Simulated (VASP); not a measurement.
# ZrRh3 (Pm-3m) in VASP: notebook

The runs below take ZrRh3 through single point, with r2SCAN.

Program: VASP 6.6.1. These are calculated values, not measurements. Logs are shortened: lines on timing, memory, paths and dates and some standing lists are left out, and cuts for length are marked.

**1. The cell of the first run**

Symmetry: Pm-3m, No. 221, cubic system. Conventional cell: a = 3.920 Å, b = 3.920 Å, c = 3.920 Å, α = 90.00°, β = 90.00°, γ = 90.00°. Zr (site symmetry m-3m) has 12 Rh at 2.77 Å within 3.7 Å. Rh (site symmetry 4/mmm) has 4 Zr at 2.77 Å and 8 Rh at 2.77 Å within 3.7 Å.

**2. Single point, r2SCAN**

File POSCAR:

```
ZrRh3
1.0
    3.9200000000      0.0000000000      0.0000000000
    0.0000000000      3.9200000000      0.0000000000
    0.0000000000      0.0000000000      3.9200000000
Zr Rh
1 3
Direct
    0.0000000000      0.0000000000      0.0000000000
    0.0000000000      0.5000000000      0.5000000000
    0.5000000000      0.0000000000      0.5000000000
    0.5000000000      0.5000000000      0.0000000000
```

File INCAR.step1:

```
PREC = Accurate
ENCUT = 520
ISMEAR = 0
SIGMA = 0.1
LREAL = F
LASPH = T
NELM = 60
NBANDS = 36
GGA = PE
ALGO = Normal
EDIFF = 1E-4
LWAVE = T
LCHARG = F
```

File INCAR.step2:

```
PREC = Accurate
ENCUT = 520
EDIFF = 1E-7
ISMEAR = 0
SIGMA = 0.1
LREAL = F
LASPH = T
NELM = 60
ALGO = Normal
ISIF = 2
LWAVE = F
LCHARG = F
METAGGA = R2SCAN
LMIXTAU = T
NBANDS = 36
ISTART = 1
```

File KPOINTS:

```
Automatic mesh
0
Gamma
  10 10 10
```

Potentials or basis: VASP PAW PBE potentials, release 64 (Zr_sv, Rh_pv).

On the command line:

```bash
> cat potpaw_PBE.64/Zr_sv/POTCAR potpaw_PBE.64/Rh_pv/POTCAR > POTCAR
> cp INCAR.step1 INCAR
> mpirun -np 1 vasp_std > vasp.out
> cp INCAR.step2 INCAR
> mpirun -np 1 vasp_std > vasp.out
```

OUTCAR:

```text
PREC = Accurate
   ENCUT = 520
   EDIFF = 1E-7
   ISMEAR = 0
   LREAL = F
   LASPH = T
   NELM = 60
   ISIF = 2
   METAGGA = R2SCAN
   ISTART = 1

 ion  position               nearest neighbor table
   1  0.000  0.000  0.000-   2 2.77   3 2.77   4 2.77   2 2.77   3 2.77   2 2.77   4 2.77   2 2.77
                             3 2.77   4 2.77   3 2.77   4 2.77
   2  0.000  0.500  0.500-   1 2.77   3 2.77   4 2.77   1 2.77   4 2.77   1 2.77   3 2.77   1 2.77
                             3 2.77   4 2.77   4 2.77   3 2.77
   3  0.500  0.000  0.500-   1 2.77   2 2.77   4 2.77   1 2.77   4 2.77   2 2.77   4 2.77   4 2.77
                             1 2.77   2 2.77   1 2.77   2 2.77
   4  0.500  0.500  0.000-   1 2.77   2 2.77   3 2.77   2 2.77   3 2.77   1 2.77   3 2.77   3 2.77
                             1 2.77   2 2.77   2 2.77   1 2.77

  LATTYP: Found a simple cubic cell.
 ALAT       =     3.9200000000

  Lattice vectors:

 A1 = (   3.9200000000,   0.0000000000,   0.0000000000)
 A2 = (   0.0000000000,   3.9200000000,   0.0000000000)
 A3 = (   0.0000000000,   0.0000000000,   3.9200000000)

Analysis of symmetry for initial positions (statically):
=====================================================================
 Subroutine PRICEL returns:
 Original cell was already a primitive cell.

 Routine SETGRP: Setting up the symmetry group for a
 simple cubic supercell.

 Subroutine GETGRP returns: Found 48 space group operations
 (whereof 48 operations were pure point group operations)
 out of a pool of 48 trial point group operations.

The static configuration has the point symmetry O_h .

Analysis of symmetry for dynamics (positions and initial velocities):
=====================================================================
 Subroutine PRICEL returns:
 Original cell was already a primitive cell.

 Routine SETGRP: Setting up the symmetry group for a
 simple cubic supercell.

 Subroutine GETGRP returns: Found 48 space group operations
 (whereof 48 operations were pure point group operations)
 out of a pool of 48 trial point group operations.

The dynamic configuration has the point symmetry O_h .

 Subroutine INISYM returns: Found 48 space group operations
 (whereof 48 operations are pure point group operations),
 and found     1 'primitive' translations

----------------------------------------------------------------------------------------

                                     Primitive cell

  volume of cell :      60.2363

  direct lattice vectors                    reciprocal lattice vectors
     3.920000000  0.000000000  0.000000000     0.255102041  0.000000000  0.000000000
     0.000000000  3.920000000  0.000000000     0.000000000  0.255102041  0.000000000
     0.000000000  0.000000000  3.920000000     0.000000000  0.000000000  0.255102041

  length of vectors
     3.920000000  3.920000000  3.920000000     0.255102041  0.255102041  0.255102041

  position of ions in fractional coordinates (direct lattice)
     0.000000000  0.000000000  0.000000000
     0.000000000  0.500000000  0.500000000
     0.500000000  0.000000000  0.500000000
     0.500000000  0.500000000  0.000000000

  ion indices of the primitive-cell ions
   primitive index   ion index
                 1           1
                 2           2
                 3           3
                 4           4

----------------------------------------------------------------------------------------

 KPOINTS: Automatic mesh

Automatic generation of k-mesh.
 Grid dimensions read from file:
 generate k-points for:   10   10   10

 Generating k-lattice:

  Cartesian coordinates                     Fractional coordinates (reciprocal lattice)
     0.025510204  0.000000000  0.000000000     0.100000000  0.000000000  0.000000000
     0.000000000  0.025510204  0.000000000     0.000000000  0.100000000  0.000000000
     0.000000000  0.000000000  0.025510204     0.000000000  0.000000000  0.100000000

  Length of vectors
     0.025510204  0.025510204  0.025510204

  Shift w.r.t. Gamma in fractional coordinates (k-lattice)
     0.000000000  0.000000000  0.000000000

 Subroutine IBZKPT returns following result:
 ===========================================

 Found     56 irreducible k-points:

 Following reciprocal coordinates:
            Coordinates               Weight
  0.000000  0.000000  0.000000      1.000000
  0.100000  0.000000  0.000000      6.000000
  0.200000  0.000000  0.000000      6.000000
  0.300000  0.000000  0.000000      6.000000
  0.400000  0.000000  0.000000      6.000000
  0.500000  0.000000  0.000000      3.000000
[... 16 lines left out ...]
  0.200000  0.100000  0.100000     24.000000
  0.300000  0.100000  0.100000     24.000000
 [... further k-points ...]
   k-points           NKPTS =     56   k-points in BZ     NKDIM =     56   number of bands    NBANDS=     36
   number of dos      NEDOS =    301   number of ions     NIONS =      4
   total plane-waves  NPLWV =  27000
   dimension x,y,z NGX =    30 NGY =   30 NGZ =   30
   dimension x,y,z NGXF=    60 NGYF=   60 NGZF=   60
   ions per type =               1   3
   NGX,Y,Z   is equivalent  to a cutoff of  12.72, 12.72, 12.72 a.u.
   NGXF,Y,Z  is equivalent  to a cutoff of  25.45, 25.45, 25.45 a.u.
 SYSTEM =  unknown system
   PREC   = accura    normal or accurate (medium, high low for compatibility)
   ISTART =      1    job   : 0-new  1-cont  2-samecut
   ICHARG =      0    charge: 1-file 2-atom 10-const
   ISPIN  =      1    spin polarized calculation?
   LNONCOLLINEAR =      F non collinear calculations
   LSORBIT =      F    spin-orbit coupling
   LASPH  =      T    aspherical Exc in radial PAW
   ENCUT  =  520.0 eV  38.22 Ry    6.18 a.u.   7.29  7.29  7.29*2*pi/ulx,y,z
   NELM   =     60;   NELMIN=  2; NELMDL=  0     # of ELM steps
   EDIFF  = 0.1E-06   stopping-criterion for ELM
   LREAL  =      F    real-space projection
   EDIFFG = 0.1E-05   stopping-criterion for IOM
   NSW    =      0    number of steps for IOM
   IBRION =     -1    ionic relax: 0-MD 1-quasi-New 2-CG
   NFREE  =      0    steps in history (QN), initial steepest desc. (CG)
   ISIF   =      2    stress and relaxation
   ISYM   =      2    0-nonsym 1-usesym 2-fastsym
   POTIM  = 0.5000    time-step for ionic-motion
   TEBEG  =    0.0;   TEEND  =   0.0 temperature during run
   PSTRESS=    0.0 pullay stress
   NELECT =      57.0000    total number of electrons
   NUPDOWN=      -1.0000    fix difference up-down
   EMIN   =  10.00;   EMAX   =-10.00  energy-range for DOS
   EFERMI =   0.00;   METHOD = LEGACY
   ISMEAR =     0;   SIGMA  =   0.10  broadening in eV -4-tet -1-fermi 0-gaus
   EFERMI_NEDOS =   21; number of points for ismear=-14 and -15
   IALGO  =     38    algorithm
   IMIX   =      4    mixing-type and parameters
     AMIX     =   0.40;   BMIX     =  1.00
     AMIX_MAG =   1.60;   BMIX_MAG =  1.00
  volume/ion in A,a.u.               =      15.06       101.62
  Fermi-wavevector in a.u.,A,eV,Ry     =   1.607239  3.037241 35.146791  2.583216
  Thomas-Fermi vector in A             =   2.703299
   LORBIT       =      0    0 simple, 1 ext, 2 COOP (PROOUT), +10 PAW based schemes
   METAGGA = R2SCAN    functional components
   LHFCALC =     F    Hartree Fock is set to
   AEXX    =    0.0000 exact exchange contribution
   IVDW    =     0    specifies the selected vdW correction
   LEPSILON=     F    determine dielectric tensor
   LRPA    =     F    only Hartree local field effects (RPA)
 non-spin polarized calculation
 Gauss-broadening in eV      SIGMA  =   0.10
  energy-cutoff  :      520.00
  volume of cell :       60.24
 maximum number of plane-waves:      1647
 NGX is ok and might be reduce to    30
   NGX = 15   NGY = 15   NGZ = 15

 number of electron      56.9999988 magnetization

 Free energy of the ion-electron system (eV)
  ---------------------------------------------------
  ext. energy  EPLUGINS =         0.00000000
  ---------------------------------------------------
  free energy    TOTEN  =       -98.16932795 eV

  energy without entropy =      -98.15805907  energy(sigma->0) =      -98.16369351

 E-fermi :  11.2725     XC(G=0): -14.5102

 val. band max:       11.2529675794   @ k =   0.2000   0.0000   0.0000
 cond. band min:      11.2755257178   @ k =   0.3000   0.3000   0.2000
 fundamental gap:      0.0225581384
 Fermi energy:        11.2724830617

 k-point     1 :       0.0000    0.0000    0.0000
  band No.  band energies     occupation
      1     -38.9270      2.00000
      2     -36.4762      2.00000
      3     -36.4762      2.00000
      4     -36.4762      2.00000
      5     -36.2560      2.00000
      6     -36.2560      2.00000
[... 28 lines left out ...]
     35      16.7893      0.00000
     36      16.7893      0.00000

 k-point     2 :       0.1000    0.0000    0.0000
  band No.  band energies     occupation
      1     -38.9290      2.00000
      2     -36.4705      2.00000
      3     -36.4705      2.00000
      4     -36.4653      2.00000
      5     -36.2577      2.00000
      6     -36.2577      2.00000
[... 28 lines left out ...]
     35      16.7661      0.00000
     36      17.2298      0.00000

 k-point     3 :       0.2000    0.0000    0.0000
  band No.  band energies     occupation
      1     -38.9344      2.00000
      2     -36.4545      2.00000
      3     -36.4545      2.00000
      4     -36.4342      2.00000
      5     -36.2631      2.00000
      6     -36.2631      2.00000
[... 28 lines left out ...]
     35      16.7092      0.00000
     36      18.2678      0.00000
[... 742 lines left out ...]
 k-point    23 :       0.2000    0.1000    0.1000
  band No.  band energies     occupation
      1     -38.9367      2.00000
      2     -36.4644      2.00000
      3     -36.4320      2.00000
      4     -36.4142      2.00000
      5     -36.2825      2.00000
      6     -36.2703      2.00000
[... 28 lines left out ...]
     35      16.6245      0.00000
     36      18.2723      0.00000

 k-point    24 :       0.3000    0.1000    0.1000
  band No.  band energies     occupation
      1     -38.9418      2.00000
      2     -36.4458      2.00000
      3     -36.4102      2.00000
      4     -36.3756      2.00000
      5     -36.3005      2.00000
      6     -36.2735      2.00000
[... 28 lines left out ...]
     35      16.0885      0.00000
     36      19.4191      0.00000

 [... further k-points ...]
[... 5 lines left out ...]
  --------------------------------------------------------------------------------------
  -------------------------------------------------------------------------------------
  Total        0.8592271      0.8592271      0.8592271      0.0000000     -0.0000000     -0.0000000
  in kB       22.8539010     22.8539010     22.8539010      0.0000000     -0.0000000     -0.0000000
  external PRESSURE =      22.8539010 kB  Pullay stress =       0.0000000 kB

 VOLUME and BASIS-vectors are now :
 -----------------------------------------------------------------------------
  energy-cutoff  :      520.00
  volume of cell :       60.24
      direct lattice vectors                 reciprocal lattice vectors
     3.920000000  0.000000000  0.000000000     0.255102041  0.000000000  0.000000000
     0.000000000  3.920000000  0.000000000     0.000000000  0.255102041  0.000000000
     0.000000000  0.000000000  3.920000000     0.000000000  0.000000000  0.255102041

 POSITION                                       TOTAL-FORCE (eV/Angst)
 -----------------------------------------------------------------------------------
      0.00000      0.00000      0.00000         0.000000      0.000000      0.000000
      0.00000      1.96000      1.96000         0.000000      0.000000      0.000000
      1.96000      0.00000      1.96000         0.000000      0.000000      0.000000
      1.96000      1.96000      0.00000         0.000000      0.000000      0.000000
 -----------------------------------------------------------------------------------
    total drift:                                0.000000      0.000000     -0.000000

  FREE ENERGIE OF THE ION-ELECTRON SYSTEM (eV)
  ---------------------------------------------------
  free  energy   TOTEN  =       -98.1693279519 eV

  energy  without entropy=      -98.1580590740  energy(sigma->0) =      -98.16369351
```

It took 11 min on 1 thread of Intel Xeon 8259CL, shared host; peak memory 0.24 GiB.

Results:

```yaml
Free_energy: -98.1693 eV
Pressure: 2.3 GPa
Band_gap_on_the_k_mesh: zero (an odd number of electrons rules out a gap without spin polarisation)
```

Caveat: the PAW data sets were made with another functional, which shifts forces and pressure a little.

**3. Single point, r2SCAN**

POSCAR is that of step 2.

File INCAR.step1:

```
ALGO     = Normal         # electronic algorithm
EDIFF    = 1E-4           # SCF threshold, eV
ENCUT    = 520            # plane-wave cutoff, eV
GGA      = PE             # functional
ISMEAR   = 0              # smearing method
LASPH    = T              # aspherical terms in the spheres
LCHARG   = F              # write CHGCAR
LREAL    = F              # projectors in reciprocal space
LWAVE    = T              # write WAVECAR
NBANDS   = 36             # bands
NELM     = 100            # most SCF steps
PREC     = Accurate       # precision mode
SIGMA    = 0.1            # smearing width, eV
```

File INCAR.step2:

```
ALGO     = Normal         # electronic algorithm
EDIFF    = 1E-7           # SCF threshold, eV
ENCUT    = 520            # plane-wave cutoff, eV
ISIF     = 2              # what is computed and relaxed
ISMEAR   = 0              # smearing method
ISTART   = 1            
LASPH    = T              # aspherical terms in the spheres
LCHARG   = F              # write CHGCAR
LMIXTAU  = T            
LREAL    = F              # projectors in reciprocal space
LWAVE    = F              # write WAVECAR
METAGGA  = R2SCAN         # meta-GGA
NBANDS   = 36             # bands
NELM     = 100            # most SCF steps
PREC     = Accurate       # precision mode
SIGMA    = 0.1            # smearing width, eV
```

File KPOINTS:

```
k-points
0
Gamma
  12 12 12
```

Potentials or basis: VASP PAW PBE potentials, release 64 (Zr_sv, Rh_pv).

On the command line:

```bash
> cat potpaw_PBE.64/Zr_sv/POTCAR potpaw_PBE.64/Rh_pv/POTCAR > POTCAR
> cp INCAR.step1 INCAR
> mpirun -np 1 vasp_std > vasp.out
> cp INCAR.step2 INCAR
> mpirun -np 1 vasp_std > vasp.out
```

Run time: 15 min. Hardware: 1 thread of Intel Xeon 8259CL, shared host; peak memory 0.28 GiB.

The run converged. Its results:

```yaml
Free_energy: -98.1563 eV
Pressure: 2.4 GPa
Band_gap_on_the_k_mesh: zero (an odd number of electrons rules out a gap without spin polarisation)
```

Levels at points of the mesh, in eV from the Fermi level:
| k point | band 26 | band 27 | band 28 | band 29 | band 30 | band 31 | band 32 | band 33 |
| --- | --- | --- | --- | --- | --- | --- | --- | --- |
| (0.00, 0.00, 0.00) | 0.64 | 1.18 | 1.18 | 1.18 | 4.00 | 4.00 | 4.01 | 4.01 |
| (0.50, 0.00, 0.00) | -1.18 | -1.18 | -1.11 | -0.09 | 1.18 | 1.76 | 1.76 | 2.97 |
| (0.50, 0.50, 0.00) | -1.56 | -1.56 | -1.36 | -1.07 | -0.72 | 2.47 | 2.47 | 3.17 |
| (0.50, 0.50, 0.50) | 0.75 | 0.75 | 0.75 | 0.99 | 1.76 | 1.76 | 1.76 | 3.45 |

Caveat: the PAW data sets were made with another functional, which shifts forces and pressure a little.
